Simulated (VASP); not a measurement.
# MgCu2 (Fd-3m) in VASP: a series of runs

The runs below take MgCu2 through single point, relaxation of cell and atoms, with PBEsol.

Program: VASP 6.6.1. These are calculated values, not measurements. Logs are shortened: lines on timing, memory, paths and dates and some standing lists are left out, and cuts for length are marked.

**1. The cell of the first run**

Symmetry: Fd-3m, No. 227, cubic system. Conventional cell: a = 6.935 Å, b = 6.935 Å, c = 6.935 Å, α = 90.00°, β = 90.00°, γ = 90.00°. Within 3.8 Å of Mg (site symmetry -43m) lie 12 Cu at 2.88 Å and 4 Mg at 3.00 Å. Cu (site symmetry -3m) has 6 Cu at 2.45 Å and 6 Mg at 2.88 Å within 3.2 Å.

**2. Single point, PBEsol**

File INCAR:

```
ALGO = Normal
EDIFF = 1E-7
ENCUT = 520
GGA = PS
ISIF = 2
ISMEAR = 0
LASPH = T
LCHARG = F
LREAL = F
LWAVE = F
NBANDS = 33
NELM = 100
PREC = Accurate
SIGMA = 0.1
```

File KPOINTS:

```
k-points
0
Gamma
  10 10 10
```

File POSCAR:

```
MgCu2
1.0
    0.0000000000      3.4675396496      3.4675396496
    3.4675396496      0.0000000000      3.4675396496
    3.4675396496      3.4675396496      0.0000000000
Mg Cu
2 4
Direct
    0.0000000000      0.0000000000      0.0000000000
    0.2500000000      0.2500000000      0.2500000000
    0.6250000000      0.6250000000      0.6250000000
    0.1250000000      0.6250000000      0.6250000000
    0.6250000000      0.6250000000      0.1250000000
    0.6250000000      0.1250000000      0.6250000000
```

Potentials or basis: VASP PAW PBE potentials, release 64 (Mg, Cu).

Run with:

```bash
$ cat potpaw_PBE.64/Mg/POTCAR potpaw_PBE.64/Cu/POTCAR > POTCAR
$ mpirun -np 1 vasp_std > vasp.out
```

OUTCAR:

```text
EDIFF = 1E-7
   ENCUT = 520
   GGA = PS
   ISIF = 2
   ISMEAR = 0
   LASPH = T
   LREAL = F
   NELM = 100
   PREC = Accurate

 ion  position               nearest neighbor table
   1  0.000  0.000  0.000-   4 2.88   6 2.88   4 2.88   5 2.88   5 2.88   6 2.88   3 2.88   3 2.88
                             3 2.88   4 2.88   5 2.88   6 2.88   2 3.00   2 3.00   2 3.00   2 3.00
   2  0.250  0.250  0.250-   4 2.88   6 2.88   4 2.88   5 2.88   5 2.88   6 2.88   3 2.88   6 2.88
                             3 2.88   3 2.88   4 2.88   5 2.88   1 3.00   1 3.00   1 3.00   1 3.00
   3  0.625  0.625  0.625-   4 2.45   5 2.45   6 2.45   5 2.45   6 2.45   4 2.45   1 2.88   2 2.88
                             1 2.88   2 2.88   1 2.88   2 2.88
   4  0.125  0.625  0.625-   3 2.45   5 2.45   6 2.45   3 2.45   5 2.45   6 2.45   1 2.88   2 2.88
                             2 2.88   1 2.88   1 2.88   2 2.88
   5  0.625  0.625  0.125-   3 2.45   3 2.45   4 2.45   6 2.45   6 2.45   4 2.45   1 2.88   2 2.88
                             1 2.88   2 2.88   1 2.88   2 2.88
   6  0.625  0.125  0.625-   3 2.45   5 2.45   3 2.45   4 2.45   5 2.45   4 2.45   1 2.88   2 2.88
                             1 2.88   2 2.88   1 2.88   2 2.88

  LATTYP: Found a face centered cubic cell.
 ALAT       =     6.9350792992

  Lattice vectors:

 A1 = (   0.0000000000,   3.4675396496,   3.4675396496)
 A2 = (   3.4675396496,   0.0000000000,   3.4675396496)
 A3 = (   3.4675396496,   3.4675396496,   0.0000000000)

Analysis of symmetry for initial positions (statically):
=====================================================================
 Subroutine PRICEL returns:
 Original cell was already a primitive cell.

 Routine SETGRP: Setting up the symmetry group for a
 face centered cubic supercell.

 Subroutine GETGRP returns: Found 48 space group operations
 (whereof 24 operations were pure point group operations)
 out of a pool of 48 trial point group operations.

The static configuration has the point symmetry T_d .
 The point group associated with its full space group is O_h .

Analysis of symmetry for dynamics (positions and initial velocities):
=====================================================================
 Subroutine PRICEL returns:
 Original cell was already a primitive cell.

 Routine SETGRP: Setting up the symmetry group for a
 face centered cubic supercell.

 Subroutine GETGRP returns: Found 48 space group operations
 (whereof 24 operations were pure point group operations)
 out of a pool of 48 trial point group operations.

The dynamic configuration has the point symmetry T_d .
 The point group associated with its full space group is O_h .

 Subroutine INISYM returns: Found 48 space group operations
 (whereof 24 operations are pure point group operations),
 and found     1 'primitive' translations

----------------------------------------------------------------------------------------

                                     Primitive cell

  volume of cell :      83.3862

  direct lattice vectors                    reciprocal lattice vectors
     0.000000000  3.467539650  3.467539650    -0.144194458  0.144194458  0.144194458
     3.467539650  0.000000000  3.467539650     0.144194458 -0.144194458  0.144194458
     3.467539650  3.467539650  0.000000000     0.144194458  0.144194458 -0.144194458

  length of vectors
     4.903841601  4.903841601  4.903841601     0.249752127  0.249752127  0.249752127

  position of ions in fractional coordinates (direct lattice)
     0.000000000  0.000000000  0.000000000
     0.250000000  0.250000000  0.250000000
     0.625000000  0.625000000  0.625000000
     0.125000000  0.625000000  0.625000000
     0.625000000  0.625000000  0.125000000
     0.625000000  0.125000000  0.625000000

  ion indices of the primitive-cell ions
   primitive index   ion index
                 1           1
                 2           2
                 3           3
                 4           4
                 5           5
                 6           6

----------------------------------------------------------------------------------------

 KPOINTS: k-points

Automatic generation of k-mesh.
 Grid dimensions read from file:
 generate k-points for:   10   10   10

 Generating k-lattice:

  Cartesian coordinates                     Fractional coordinates (reciprocal lattice)
    -0.014419446  0.014419446  0.014419446     0.100000000  0.000000000  0.000000000
     0.014419446 -0.014419446  0.014419446     0.000000000  0.100000000  0.000000000
     0.014419446  0.014419446 -0.014419446     0.000000000  0.000000000  0.100000000

  Length of vectors
     0.024975213  0.024975213  0.024975213

  Shift w.r.t. Gamma in fractional coordinates (k-lattice)
     0.000000000  0.000000000  0.000000000

 Subroutine IBZKPT returns following result:
 ===========================================

 Found     47 irreducible k-points:

 Following reciprocal coordinates:
            Coordinates               Weight
  0.000000  0.000000  0.000000      1.000000
  0.100000  0.000000  0.000000      8.000000
  0.200000  0.000000  0.000000      8.000000
  0.300000  0.000000  0.000000      8.000000
  0.400000  0.000000  0.000000      8.000000
  0.500000  0.000000  0.000000      4.000000
[... 16 lines left out ...]
  0.300000  0.300000  0.000000      6.000000
  0.400000  0.300000  0.000000     24.000000
 [... further k-points ...]
   k-points           NKPTS =     47   k-points in BZ     NKDIM =     47   number of bands    NBANDS=     33
   number of dos      NEDOS =    301   number of ions     NIONS =      6
   total plane-waves  NPLWV =  46656
   dimension x,y,z NGX =    36 NGY =   36 NGZ =   36
   dimension x,y,z NGXF=    72 NGYF=   72 NGZF=   72
   ions per type =               2   4
   NGX,Y,Z   is equivalent  to a cutoff of  12.20, 12.20, 12.20 a.u.
   NGXF,Y,Z  is equivalent  to a cutoff of  24.41, 24.41, 24.41 a.u.
 SYSTEM =  unknown system
   PREC   = accura    normal or accurate (medium, high low for compatibility)
   ISTART =      0    job   : 0-new  1-cont  2-samecut
   ICHARG =      2    charge: 1-file 2-atom 10-const
   ISPIN  =      1    spin polarized calculation?
   LNONCOLLINEAR =      F non collinear calculations
   LSORBIT =      F    spin-orbit coupling
   LASPH  =      T    aspherical Exc in radial PAW
   ENCUT  =  520.0 eV  38.22 Ry    6.18 a.u.   9.12  9.12  9.12*2*pi/ulx,y,z
   NELM   =    100;   NELMIN=  2; NELMDL= -5     # of ELM steps
   EDIFF  = 0.1E-06   stopping-criterion for ELM
   LREAL  =      F    real-space projection
   EDIFFG = 0.1E-05   stopping-criterion for IOM
   NSW    =      0    number of steps for IOM
   IBRION =     -1    ionic relax: 0-MD 1-quasi-New 2-CG
   NFREE  =      0    steps in history (QN), initial steepest desc. (CG)
   ISIF   =      2    stress and relaxation
   ISYM   =      2    0-nonsym 1-usesym 2-fastsym
   POTIM  = 0.5000    time-step for ionic-motion
   TEBEG  =    0.0;   TEEND  =   0.0 temperature during run
   PSTRESS=    0.0 pullay stress
   NELECT =      48.0000    total number of electrons
   NUPDOWN=      -1.0000    fix difference up-down
   EMIN   =  10.00;   EMAX   =-10.00  energy-range for DOS
   EFERMI =   0.00;   METHOD = LEGACY
   ISMEAR =     0;   SIGMA  =   0.10  broadening in eV -4-tet -1-fermi 0-gaus
   EFERMI_NEDOS =   21; number of points for ismear=-14 and -15
   IALGO  =     38    algorithm
   IMIX   =      4    mixing-type and parameters
     AMIX     =   0.40;   BMIX     =  1.00
     AMIX_MAG =   1.60;   BMIX_MAG =  1.00
  volume/ion in A,a.u.               =      13.90        93.79
  Fermi-wavevector in a.u.,A,eV,Ry     =   1.361833  2.573491 25.233212  1.854589
  Thomas-Fermi vector in A             =   2.488375
   LORBIT       =      0    0 simple, 1 ext, 2 COOP (PROOUT), +10 PAW based schemes
   GGA     = PS    functional components
   LHFCALC =     F    Hartree Fock is set to
   AEXX    =    0.0000 exact exchange contribution
   IVDW    =     0    specifies the selected vdW correction
   LEPSILON=     F    determine dielectric tensor
   LRPA    =     F    only Hartree local field effects (RPA)
 non-spin polarized calculation
 Gauss-broadening in eV      SIGMA  =   0.10
  energy-cutoff  :      520.00
  volume of cell :       83.39
 maximum number of plane-waves:      2272
   NGX = 19   NGY = 19   NGZ = 19

 number of electron      47.9999962 magnetization

 Free energy of the ion-electron system (eV)
  ---------------------------------------------------
  ext. energy  EPLUGINS =         0.00000000
  ---------------------------------------------------
  free energy    TOTEN  =       -21.50258899 eV

  energy without entropy =      -21.49078561  energy(sigma->0) =      -21.49668730

 E-fermi :   5.8116     XC(G=0): -11.3421

 val. band max:        5.8086829530   @ k =   0.3000   0.2000   0.1000
 cond. band min:       5.8219598357   @ k =  -0.4000   0.2000   0.0000
 fundamental gap:      0.0132768827
 Fermi energy:         5.8116026711

 k-point     1 :       0.0000    0.0000    0.0000
  band No.  band energies     occupation
      1      -2.9914      2.00000
      2       0.6927      2.00000
      3       1.4344      2.00000
      4       1.4344      2.00000
      5       1.4344      2.00000
      6       1.7804      2.00000
[... 25 lines left out ...]
     32      12.1742      0.00000
     33      12.1742      0.00000

 k-point     2 :       0.1000    0.0000    0.0000
  band No.  band energies     occupation
      1      -2.8958      2.00000
      2       0.7225      2.00000
      3       1.4345      2.00000
      4       1.4592      2.00000
      5       1.4592      2.00000
      6       1.7461      2.00000
[... 25 lines left out ...]
     32      11.5548      0.00000
     33      12.5967      0.00000

 k-point     3 :       0.2000    0.0000    0.0000
  band No.  band energies     occupation
      1      -2.6124      2.00000
      2       0.7888      2.00000
      3       1.4306      2.00000
      4       1.5278      2.00000
      5       1.5278      2.00000
      6       1.6354      2.00000
[... 25 lines left out ...]
     32      12.2586      0.00000
     33      13.6509      0.00000

 k-point     4 :       0.3000    0.0000    0.0000
  band No.  band energies     occupation
      1      -2.1536      2.00000
      2       0.7441      2.00000
      3       1.3499      2.00000
      4       1.5437      2.00000
      5       1.6204      2.00000
      6       1.6204      2.00000
[... 25 lines left out ...]
     32      14.1476      0.00000
     33      15.0542      0.00000

 k-point     5 :       0.4000    0.0000    0.0000
  band No.  band energies     occupation
      1      -1.5597      2.00000
      2       0.2532      2.00000
      3       1.2848      2.00000
      4       1.6344      2.00000
      5       1.7000      2.00000
      6       1.7000      2.00000
[... 604 lines left out ...]
 k-point    22 :      -0.2000    0.2000    0.0000
  band No.  band energies     occupation
      1      -1.9982      2.00000
      2       0.8951      2.00000
      3       1.3401      2.00000
      4       1.5319      2.00000
      5       1.6156      2.00000
      6       1.6738      2.00000
[... 25 lines left out ...]
     32      13.3499      0.00000
     33      13.8518      0.00000

 k-point    23 :       0.3000    0.3000    0.0000
  band No.  band energies     occupation
      1      -1.8680      2.00000
      2       1.0559      2.00000
      3       1.2674      2.00000
      4       1.6923      2.00000
      5       1.7163      2.00000
      6       1.7163      2.00000
[... 25 lines left out ...]
     32      12.8812      0.00000
     33      13.1371      0.00000

 k-point    24 :       0.4000    0.3000    0.0000
  band No.  band energies     occupation
      1      -1.4224      2.00000
      2       1.0812      2.00000
      3       1.1714      2.00000
      4       1.5649      2.00000
      5       1.8110      2.00000
      6       1.8189      2.00000
[... 25 lines left out ...]
     32      13.7379      0.00000
     33      14.3161      0.00000

 [... further k-points ...]

------------------------ aborting loop because EDIFF is reached ----------------------------------------

  FORCE on cell =-STRESS in cart. coord.  units (eV):
  Direction    XX          YY          ZZ          XY          YZ          ZX
  --------------------------------------------------------------------------------------
  -------------------------------------------------------------------------------------
  Total        0.1989354      0.1989354      0.1989354      0.0000000      0.0000000      0.0000000
  in kB        3.8223321      3.8223321      3.8223321      0.0000000      0.0000000      0.0000000
  external PRESSURE =       3.8223321 kB  Pullay stress =       0.0000000 kB

 VOLUME and BASIS-vectors are now :
 -----------------------------------------------------------------------------
  energy-cutoff  :      520.00
  volume of cell :       83.39
      direct lattice vectors                 reciprocal lattice vectors
     0.000000000  3.467539650  3.467539650    -0.144194458  0.144194458  0.144194458
     3.467539650  0.000000000  3.467539650     0.144194458 -0.144194458  0.144194458
     3.467539650  3.467539650  0.000000000     0.144194458  0.144194458 -0.144194458

 POSITION                                       TOTAL-FORCE (eV/Angst)
 -----------------------------------------------------------------------------------
      0.00000      0.00000      0.00000        -0.000000     -0.000000      0.000000
      1.73377      1.73377      1.73377         0.000000      0.000000      0.000000
      4.33442      4.33442      4.33442        -0.000000     -0.000000     -0.000000
      4.33442      2.60065      2.60065        -0.000000     -0.000000     -0.000000
      2.60065      2.60065      4.33442        -0.000000     -0.000000     -0.000000
      2.60065      4.33442      2.60065        -0.000000     -0.000000     -0.000000
 -----------------------------------------------------------------------------------
    total drift:                                0.000000      0.000000      0.000000

  FREE ENERGIE OF THE ION-ELECTRON SYSTEM (eV)
  ---------------------------------------------------
  free  energy   TOTEN  =       -21.5025889880 eV

  energy  without entropy=      -21.4907856138  energy(sigma->0) =      -21.49668730
```

It took 71 s on 1 thread of Intel Xeon 6975P-C (Granite Rapids), shared host; peak memory 0.26 GiB.

Results:

| Quantity | Value |
| --- | --- |
| Free energy | -21.5026 eV |
| Pressure | 0.4 GPa |
| Band gap on the k mesh | zero (bands 24 and 25 overlap by 0.86 eV) |

Levels at points of the mesh, in eV from the Fermi level:
| k point | band 22 | band 23 | band 24 | band 25 | band 26 | band 27 |
| --- | --- | --- | --- | --- | --- | --- |
| (0.00, 0.00, 0.00) | -0.11 | 0.06 | 0.06 | 0.06 | 2.88 | 2.88 |
| (0.50, 0.00, 0.00) | -1.56 | -0.03 | 0.39 | 0.39 | 1.59 | 1.59 |
| (0.50, 0.50, 0.00) | -2.32 | -0.67 | -0.67 | -0.45 | -0.45 | 7.02 |

Caveat: the PAW data sets were made with another functional, which shifts forces and pressure a little.

**3. Relaxation of cell and atoms, PBEsol**

This run uses another cell than the first one, of 14.07 Å³/atom.

File INCAR:

```
SYSTEM = MgCu2
PREC     = Accurate       ! precision mode
ENCUT    = 600            ! plane-wave cutoff, eV
EDIFF    = 1E-7           ! SCF threshold, eV
ISMEAR   = 0              ! smearing method
SIGMA    = 0.1            ! smearing width, eV
LREAL    = .False.        ! projectors in reciprocal space
LASPH    = .True.         ! aspherical terms in the spheres
NELM     = 100            ! most SCF steps
ALGO     = Normal         ! electronic algorithm
ISIF     = 3              ! what is computed and relaxed
LWAVE    = .False.        ! write WAVECAR
LCHARG   = .False.        ! write CHGCAR
GGA      = PS             ! functional
IBRION   = 2              ! ionic algorithm
NSW      = 50             ! ionic steps
EDIFFG   = -0.003         ! ionic threshold
```

File KPOINTS:

```
regular mesh
0
Gamma
  10 10 10
  0 0 0
```

POSCAR, as its differences from that of step 2:

```diff
@@ -2,5 +2,5 @@
 1.0
-    0.0000000000      3.4675396496      3.4675396496
-    3.4675396496      0.0000000000      3.4675396496
-    3.4675396496      3.4675396496      0.0000000000
+    0.0000000000      3.4816607034      3.4816607034
+    3.4816607034      0.0000000000      3.4816607034
+    3.4816607034      3.4816607034      0.0000000000
 Mg Cu
```

Potentials or basis: VASP PAW PBE potentials, release 64 (Mg, Cu).

Run with:

```bash
$ cat potpaw_PBE.64/Mg/POTCAR potpaw_PBE.64/Cu/POTCAR > POTCAR
$ mpirun -np 1 vasp_std > vasp.out
```

Run time: 3 min. Hardware: 1 thread of Intel Xeon 6975P-C (Granite Rapids), shared host; peak memory 0.33 GiB.

The run converged. Its results:

- Free energy: -21.5038 eV
- Relaxed volume: 13.95 Å³/atom
- Relaxed cell: a = 4.911 Å, b = 4.911 Å, c = 4.911 Å, α = 60.00°, β = 60.00°, γ = 60.00°
- Space group after relaxing (to 0.1 Å): Fd-3m (No. 227)
- Energy gained by relaxing: 0.3 meV/atom
- Ionic steps: 3
- Pressure after relaxing: 0.0 GPa
- Band gap on the k mesh: zero (bands 24 and 25 overlap by 0.86 eV)

The path:
| step | energy change (eV) | largest force (eV/Å) | pressure (GPa) | volume (Å³) |
| --- | --- | --- | --- | --- |
| 1 | 0.0000 | 0.0000 | -0.84 | 84.41 |
| 2 | -0.0016 | 0.0000 | 0.27 | 83.51 |
| 3 | -0.0018 | 0.0000 | 0.03 | 83.73 |

Final structure:
```
Mg Cu
1.0
     0.00000    3.47225    3.47225
     3.47225    0.00000    3.47225
     3.47225    3.47225    0.00000
Mg Cu
2 4
Cartesian
  0.0000 0.0000 0.0000
  1.7361 1.7361 1.7361
  4.3403 4.3403 4.3403
  4.3403 2.6042 2.6042
  2.6042 2.6042 4.3403
  2.6042 4.3403 2.6042
```

Levels at points of the mesh, in eV from the Fermi level:
| k point | band 20 | band 21 | band 22 | band 23 | band 24 | band 25 | band 26 | band 27 | band 28 |
| --- | --- | --- | --- | --- | --- | --- | --- | --- | --- |
| (0.00, 0.00, 0.00) | -1.56 | -1.56 | -0.11 | 0.06 | 0.06 | 0.06 | 2.88 | 2.88 | 2.98 |
| (0.50, 0.00, 0.00) | -2.28 | -2.28 | -1.56 | -0.03 | 0.39 | 0.39 | 1.59 | 1.59 | 3.20 |
| (0.50, 0.50, 0.00) | -2.33 | -2.31 | -2.31 | -0.67 | -0.67 | -0.45 | -0.45 | 7.01 | 7.01 |

Caveat: the PAW data sets were made with another functional, which shifts forces and pressure a little.
